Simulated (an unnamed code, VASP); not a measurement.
Al3Ir: VASP beside the unnamed code

```
Al Ir
1.0
     4.27013    0.00000    0.00000
    -2.13506    3.69804    0.00000
     0.00000    0.00000    7.74078
Al Ir
6 2
Direct
  0.00000 0.00000 0.25000
  0.00000 0.00000 0.75000
  0.33333 0.66667 0.57989
  0.66667 0.33333 0.07989
  0.66667 0.33333 0.42011
  0.33333 0.66667 0.92011
  0.33333 0.66667 0.25000
  0.66667 0.33333 0.75000
```

The cell comes from a database or a generator and needn't be the stable form of this composition.

Alike in both runs: task single point; functional PBE; k mesh 6 × 6 × 2; occupations gaussian, width 0.1 eV; no spin polarisation.

|  | VASP | unnamed code |
| --- | --- | --- |
| version | VASP 6.6.1 | unnamed code |
| potentials or method | VASP PAW PBE potentials, release 64 (Al, Ir) | scalar-relativistic, plane waves, PAW |
| plane-wave cutoff (eV) | 520 | 420 |
| valence electrons in the cell | 36 | 52 |

```csv
,VASP,unnamed code,unnamed code less VASP
gap on the k mesh at the Fermi level (eV),none,none,-
pressure (GPa),3.2,3.2,-0.04
largest component of the traceless stress (GPa),0.13,0.12,-0.011
rms of the force components (eV/Å),0.016,0.017,+0.0007
```

Atom by atom the forces differ by 0.001 eV/Å (rms over components). A gap of «none» marks a metal or a gap that the smearing closes. The two sets of potentials don't hold the same shells in valence. The unnamed code warned: «structure_snapped_to_symmetry».

Caveats: the k mesh is coarse (spacing up to 0.41 Å⁻¹), so the values aren't converged. Spin-orbit coupling is left out, which matters for the levels of Ir.
